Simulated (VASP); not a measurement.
Wanted: the native input for a VASP 6.6.1 run.

```
Task                   : single point
Functional             : PBEsol
Potentials or basis    : VASP PAW PBE potentials, release 64 (Lu, V_sv, O)
Cutoff                 : 520 eV
k mesh                 : 6 × 6 × 6
Occupations            : gaussian, width 0.05 eV
Spin                   : no spin polarisation
Dipole correction      : no
Further INCAR settings : ALGO = Normal; EDIFF = 1e-06; NBANDS = 74
```

The structure of LuVO4 lies in POSCAR:

```
LuVO4
1.0
   -3.2910894966      3.2910894966      2.9391353028
    3.2910894966     -3.2910894966      2.9391353028
    3.2910894966      3.2910894966     -2.9391353028
Lu V O
2 2 8
Direct
    0.7500000000      0.2500000000      0.5000000000
    0.0000000000      0.0000000000      0.0000000000
    0.5000000000      0.5000000000      0.0000000000
    0.2500000000      0.7500000000      0.5000000000
    0.5128486335      0.3199802919      0.1928683417
    0.0699802919      0.3771119502      0.3071316583
    0.1271119502      0.3199802919      0.8071316583
    0.0699802919      0.7628486335      0.6928683417
    0.2371513665      0.9300197081      0.3071316583
    0.6800197081      0.4871513665      0.8071316583
    0.6228880498      0.9300197081      0.6928683417
    0.6800197081      0.8728880498      0.1928683417
```

These files were run (other wordings do the same):

INCAR

```
SYSTEM = LuVO4
PREC = Accurate ; ENCUT = 520
EDIFF = 1E-6 ; ISMEAR = 0
SIGMA = 0.05 ; LREAL = .False.
LASPH = .True. ; NELM = 60
ALGO = Normal ; ISIF = 2
LWAVE = .False. ; LCHARG = .False.
GGA = PS ; NBANDS = 74
```

KPOINTS

```
regular mesh
0
Gamma
  6 6 6
  0 0 0
```

Potentials or basis: VASP PAW PBE potentials, release 64 (Lu, V_sv, O).

Command:

```bash
$ cat potpaw_PBE.64/Lu/POTCAR potpaw_PBE.64/V_sv/POTCAR potpaw_PBE.64/O/POTCAR > POTCAR
$ mpirun -np 1 vasp_std > vasp.out
```

It gave:

The pressure is 40.7 GPa and the largest force is 0.097 eV/Å. The band gap on the k mesh is 2.86 eV.

Caveat: the cell stands under pressure; the PAW data sets were made with another functional, which shifts forces and pressure a little; spin-orbit coupling is left out, which moves the levels of the heavy elements.

Run time: 15 min on 1 thread of Intel Xeon 8259CL (shared host), peak memory 0.41 GiB.
